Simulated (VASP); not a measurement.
# MnCO3 (R-3c) in VASP: single point with PBE+D3(BJ)

Aim: the single point of MnCO3 with PBE+D3(BJ).

Program: VASP 6.6.1. These are calculated values, not measurements. Logs are shortened: lines on timing, memory, paths and dates and some standing lists are left out, and cuts for length are marked.

## 1. The structure

The structure is trigonal, space group R-3c (No. 167). Conventional cell: a = 4.778 Å, b = 4.778 Å, c = 15.533 Å, α = 90.00°, β = 90.00°, γ = 120.00°. Mn (site symmetry -3) is surrounded by 6 O at 2.19 Å. C (site symmetry 32) is surrounded by 3 O at 1.29 Å. Around O (site symmetry 2) lie 1 C at 1.29 Å.

## 2. Single point, PBE+D3(BJ), collinear spin, typed start

INCAR

```
  PREC = Accurate
  ENCUT = 520
  EDIFF = 1E-6
  ISMEAR = 0
  SIGMA = 0.02
  LREAL = F
  LASPH = T
  NELM = 150
  ALGO = Normal
  ISIF = 2
  LWAVE = F
  LCHARG = F
  ISPIN = 2
  MAGMOM = 4.61 -4.61 0 0 0 0 0 0 0 0
  LORBIT = 11
  LMAXMIX = 4
  GGA = PE
  IVDW = 12
  NBANDS = 50
```

KPOINTS

```
regular mesh
0
Gamma
  6 6 6
```

POSCAR

```
MnCO3
1.0
    2.3891204974      1.3793591968      5.1777450247
   -2.3891204974      1.3793591968      5.1777450247
    0.0000000000     -2.7587188902      5.1777448924
Mn C O
2 2 6
Direct
    0.0000000000      0.0000000000      0.0000000000
    0.5000000000      0.5000000000      0.5000000000
    0.2499987904      0.2499987904      0.2499987904
    0.7500012096      0.7500012096      0.7500012096
    0.5208977407      0.9791016330      0.2500006604
    0.2500006604      0.5208977407      0.9791016330
    0.9791016330      0.2500006604      0.5208977407
    0.4791022593      0.0208983670      0.7499993396
    0.7499993396      0.4791022593      0.0208983670
    0.0208983670      0.7499993396      0.4791022593
```

Potentials or basis: VASP PAW PBE potentials, release 64 (Mn_pv, C, O).

On the command line:

```
> cat potpaw_PBE.64/Mn_pv/POTCAR potpaw_PBE.64/C/POTCAR potpaw_PBE.64/O/POTCAR > POTCAR
> mpirun -np 1 vasp_std > vasp.out
```

OUTCAR:

```text
PREC = Accurate
   ENCUT = 520
   EDIFF = 1E-6
   ISMEAR = 0
   LREAL = F
   LASPH = T
   NELM = 150
   ISIF = 2
   ISPIN = 2
   LORBIT = 11
   GGA = PE
   IVDW = 12
 IVDW          = 12

 ion  position               nearest neighbor table
   1  0.000  0.000  0.000-   6 2.19   9 2.19   8 2.19   5 2.19   7 2.19  10 2.19
   2  0.500  0.500  0.500-   7 2.19  10 2.19   8 2.19   5 2.19   9 2.19   6 2.19
   3  0.250  0.250  0.250-   5 1.29   6 1.29   7 1.29
   4  0.750  0.750  0.750-   8 1.29   9 1.29  10 1.29
   5  0.521  0.979  0.250-   3 1.29   2 2.19   1 2.19
   6  0.250  0.521  0.979-   3 1.29   2 2.19   1 2.19
   7  0.979  0.250  0.521-   3 1.29   2 2.19   1 2.19
   8  0.479  0.021  0.750-   4 1.29   2 2.19   1 2.19
   9  0.750  0.479  0.021-   4 1.29   2 2.19   1 2.19
  10  0.021  0.750  0.479-   4 1.29   2 2.19   1 2.19

  LATTYP: Found a trigonal (rhomboedric) cell.
 ALAT       =     5.8668195886
 COS(alpha) =     0.6683342409

  Lattice vectors:

 A1 = (   2.3891204974,   1.3793591968,   5.1777450247)
 A2 = (  -2.3891204974,   1.3793591968,   5.1777450247)
 A3 = (   0.0000000000,  -2.7587188902,   5.1777448924)

Analysis of symmetry for initial positions (statically):
=====================================================================
 Subroutine PRICEL returns:
 Original cell was already a primitive cell.

 Routine SETGRP: Setting up the symmetry group for a
 trigonal (rhombohedral) supercell.

 Subroutine GETGRP returns: Found 12 space group operations
 (whereof  6 operations were pure point group operations)
 out of a pool of 12 trial point group operations.

The static configuration has the point symmetry S_6 .
 The point group associated with its full space group is D_3d.

Analysis of symmetry for dynamics (positions and initial velocities):
=====================================================================
 Subroutine PRICEL returns:
 Original cell was already a primitive cell.

 Routine SETGRP: Setting up the symmetry group for a
 trigonal (rhombohedral) supercell.

 Subroutine GETGRP returns: Found 12 space group operations
 (whereof  6 operations were pure point group operations)
 out of a pool of 12 trial point group operations.

The dynamic configuration has the point symmetry S_6 .
 The point group associated with its full space group is D_3d.

Analysis of structural, dynamic, and magnetic symmetry:
=====================================================================
 Subroutine PRICEL returns:
 Original cell was already a primitive cell.

 Routine SETGRP: Setting up the symmetry group for a
 trigonal (rhombohedral) supercell.

 Subroutine GETGRP returns: Found 12 space group operations
 (whereof  6 operations were pure point group operations)
 out of a pool of 12 trial point group operations.

The overall configuration has the point symmetry S_6 .
 The point group associated with its full space group is D_3d.

 Subroutine INISYM returns: Found 12 space group operations
 (whereof  6 operations are pure point group operations),
 and found     1 'primitive' translations

----------------------------------------------------------------------------------------

                                     Primitive cell

  volume of cell :     102.3782

  direct lattice vectors                    reciprocal lattice vectors
     2.389120497  1.379359197  5.177745025     0.209282035  0.120829037  0.064378094
    -2.389120497  1.379359197  5.177745025    -0.209282035  0.120829037  0.064378094
     0.000000000 -2.758718890  5.177744892     0.000000000 -0.241658081  0.064378082

  length of vectors
     5.866819589  5.866819589  5.866819589     0.250086316  0.250086316  0.250086316

  position of ions in fractional coordinates (direct lattice)
     0.000000000  0.000000000  0.000000000
     0.500000000  0.500000000  0.500000000
     0.249998790  0.249998790  0.249998790
     0.750001210  0.750001210  0.750001210
     0.520897741  0.979101633  0.250000660
     0.250000660  0.520897741  0.979101633
     0.979101633  0.250000660  0.520897741
     0.479102259  0.020898367  0.749999340
     0.749999340  0.479102259  0.020898367
[... 78 lines left out ...]
   ISTART =      0    job   : 0-new  1-cont  2-samecut
   ICHARG =      2    charge: 1-file 2-atom 10-const
   ISPIN  =      2    spin polarized calculation?
   LNONCOLLINEAR =      F non collinear calculations
   LSORBIT =      F    spin-orbit coupling
   LASPH  =      T    aspherical Exc in radial PAW
   ENCUT  =  520.0 eV  38.22 Ry    6.18 a.u.  10.91 10.91 10.91*2*pi/ulx,y,z
   NELM   =    150;   NELMIN=  2; NELMDL= -5     # of ELM steps
   EDIFF  = 0.1E-05   stopping-criterion for ELM
   LREAL  =      F    real-space projection
   EDIFFG = 0.1E-04   stopping-criterion for IOM
   NSW    =      0    number of steps for IOM
   IBRION =     -1    ionic relax: 0-MD 1-quasi-New 2-CG
   NFREE  =      0    steps in history (QN), initial steepest desc. (CG)
   ISIF   =      2    stress and relaxation
   ISYM   =      2    0-nonsym 1-usesym 2-fastsym
   POTIM  = 0.5000    time-step for ionic-motion
   TEBEG  =    0.0;   TEEND  =   0.0 temperature during run
   PSTRESS=    0.0 pullay stress
   NELECT =      70.0000    total number of electrons
   NUPDOWN=      -1.0000    fix difference up-down
   EMIN   =  10.00;   EMAX   =-10.00  energy-range for DOS
   EFERMI =   0.00;   METHOD = LEGACY
   ISMEAR =     0;   SIGMA  =   0.02  broadening in eV -4-tet -1-fermi 0-gaus
   EFERMI_NEDOS =   21; number of points for ismear=-14 and -15
   IALGO  =     38    algorithm
   IMIX   =      4    mixing-type and parameters
     AMIX     =   0.40;   BMIX     =  1.00
     AMIX_MAG =   1.60;   BMIX_MAG =  1.00
  volume/ion in A,a.u.               =      10.24        69.09
  Fermi-wavevector in a.u.,A,eV,Ry     =   1.442243  2.725444 28.300993  2.080064
  Thomas-Fermi vector in A             =   2.560785
   LORBIT       =     11    0 simple, 1 ext, 2 COOP (PROOUT), +10 PAW based schemes
   GGA     = PE    functional components
   LHFCALC =     F    Hartree Fock is set to
   AEXX    =    0.0000 exact exchange contribution
   IVDW    =    12    specifies the selected vdW correction
   LEPSILON=     F    determine dielectric tensor
   LRPA    =     F    only Hartree local field effects (RPA)
 spin polarized calculation
 Gauss-broadening in eV      SIGMA  =   0.02
  energy-cutoff  :      520.00
  volume of cell :      102.38
 maximum number of plane-waves:      2780
 NGX is ok and might be reduce to    48
   NGX = 21   NGY = 21   NGZ = 21

 number of electron      70.0000006 magnetization      -0.0000000

 Free energy of the ion-electron system (eV)
  ---------------------------------------------------
  ext. energy  EPLUGINS =         0.00000000
  ---------------------------------------------------
  free energy    TOTEN  =       -80.44540410 eV

  energy without entropy =      -80.44540410  energy(sigma->0) =      -80.44540410

 E-fermi :   4.4393     XC(G=0): -10.6785

 val. band max:        4.2723303111   @ k =   0.5000   0.0000   0.0000
 cond. band min:       6.5676947458   @ k =   0.5000   0.5000   0.5000
 fundamental gap:      2.2953644348
 Fermi energy:         4.4392575218

 spin component 1

 k-point     1 :       0.0000    0.0000    0.0000
  band No.  band energies     occupation
      1     -45.2243      1.00000
      2     -45.2243      1.00000
      3     -45.1692      1.00000
      4     -40.3798      1.00000
      5     -40.3798      1.00000
      6     -40.3118      1.00000
[... 1189 lines left out ...]
     46      12.4575      0.00000
     47      13.6448      0.00000

 [... further k-points ...]

 spin component 2

 k-point     1 :       0.0000    0.0000    0.0000
  band No.  band energies     occupation
      1     -45.2247      1.00000
      2     -45.2247      1.00000
      3     -45.1696      1.00000
      4     -40.3794      1.00000
      5     -40.3794      1.00000
      6     -40.3114      1.00000
[... 1189 lines left out ...]
     46      12.4163      0.00000
     47      13.7156      0.00000

 [... further k-points ...]

 [bands above 47 left out]

------------------------ aborting loop because EDIFF is reached ----------------------------------------

 Edisp (eV)   -1.67117

 E8    (eV) :    -0.5826

  FORCE on cell =-STRESS in cart. coord.  units (eV):
  Direction    XX          YY          ZZ          XY          YZ          ZX
  --------------------------------------------------------------------------------------
  -------------------------------------------------------------------------------------
  Total       0.92070     0.92070    -0.15649     0.00000     0.00000    -0.00000
  in kB      14.40852    14.40852    -2.44904     0.00000     0.00000    -0.00000
  external pressure =        8.79 kB  Pullay stress =        0.00 kB

 VOLUME and BASIS-vectors are now :
 -----------------------------------------------------------------------------
  energy-cutoff  :      520.00
  volume of cell :      102.38
      direct lattice vectors                 reciprocal lattice vectors
     2.389120497  1.379359197  5.177745025     0.209282035  0.120829037  0.064378094
    -2.389120497  1.379359197  5.177745025    -0.209282035  0.120829037  0.064378094
     0.000000000 -2.758718890  5.177744892     0.000000000 -0.241658081  0.064378082

 POSITION                                       TOTAL-FORCE (eV/Angst)
 -----------------------------------------------------------------------------------
      0.00000      0.00000      0.00000         0.000000      0.000000     -0.000000
      0.00000     -0.00000      7.76662         0.000000      0.000000     -0.000000
      0.00000     -0.00000      3.88329         0.000000      0.000000     -0.000000
      0.00000     -0.00000     11.64994         0.000000      0.000000     -0.000000
     -1.09470      1.37936      9.06105         0.240673      0.000000     -0.000000
     -0.64721     -1.63772      9.06105        -0.120337      0.208429      0.000000
      1.74191      0.25836      9.06105        -0.120337     -0.208429     -0.000000
      1.09470     -1.37936      6.47218        -0.240673      0.000000      0.000000
      0.64721      1.63772      6.47218         0.120337     -0.208429     -0.000000
     -1.74191     -0.25836      6.47218         0.120337      0.208429      0.000000
 -----------------------------------------------------------------------------------
    total drift:                               -0.000000      0.000000      0.000000

  FREE ENERGIE OF THE ION-ELECTRON SYSTEM (eV)
  ---------------------------------------------------
  free  energy   TOTEN  =       -82.1165716130 eV

  energy  without entropy=      -82.1165716130  energy(sigma->0) =      -82.11657161

 total charge

# of ion       s       p       d       tot
------------------------------------------
    1        0.178   6.157   4.940  11.275
    2        0.178   6.157   4.940  11.275
    3        0.850   1.701   0.000   2.551
    4        0.850   1.701   0.000   2.551
    5        1.564   3.597   0.000   5.161
    6        1.564   3.597   0.000   5.161
    7        1.564   3.597   0.000   5.161
    8        1.564   3.597   0.000   5.161
    9        1.564   3.597   0.000   5.161
   10        1.564   3.597   0.000   5.161
--------------------------------------------------
tot         11.440  37.295   9.880  58.616

 magnetization (x)

# of ion       s       p       d       tot
------------------------------------------
    1        0.020   0.020   4.442   4.482
    2       -0.020  -0.020  -4.442  -4.482
    3        0.000   0.000   0.000   0.000
    4        0.000   0.000   0.000   0.000
    5        0.000   0.000   0.000   0.000
    6        0.000   0.000   0.000   0.000
    7        0.000   0.000   0.000   0.000
    8        0.000   0.000   0.000   0.000
    9        0.000   0.000   0.000   0.000
   10        0.000   0.000   0.000   0.000
--------------------------------------------------
tot          0.000   0.000   0.000   0.000
```

Run time: 3.8 min. Hardware: 1 thread of Intel Xeon 6975P-C (Granite Rapids), shared host; peak memory 0.55 GiB.

Results:

| Item | Value |
| --- | --- |
| Free energy | -82.1166 eV |
| Pressure | 0.9 GPa |
| Largest force | 0.241 eV/Å |
| Band gap on the k mesh | 2.30 eV, indirect (least direct gap 2.33 eV) |
| Net moment | 0.00 μB per cell |
| Site moments | Mn +4.48, -4.48; C +0.00; O +0.00 μB |
| Valence electrons inside the program's atomic spheres | Mn 11.28; C 2.55; O 5.16 |
| Dispersion energy per atom | -0.167 eV |

Forces in eV/Å, atoms in the order of the input:
```
Mn   0.000  0.000  0.000
Mn   0.000  0.000  0.000
C    0.000  0.000  0.000
C    0.000  0.000  0.000
O    0.241  0.000  0.000
O   -0.120  0.208  0.000
O   -0.120 -0.208  0.000
O   -0.241  0.000  0.000
O    0.120 -0.208  0.000
O    0.120  0.208  0.000
```

A k mesh can miss the band edges. PBE gaps usually lie below the measured ones, often by a third to a half.
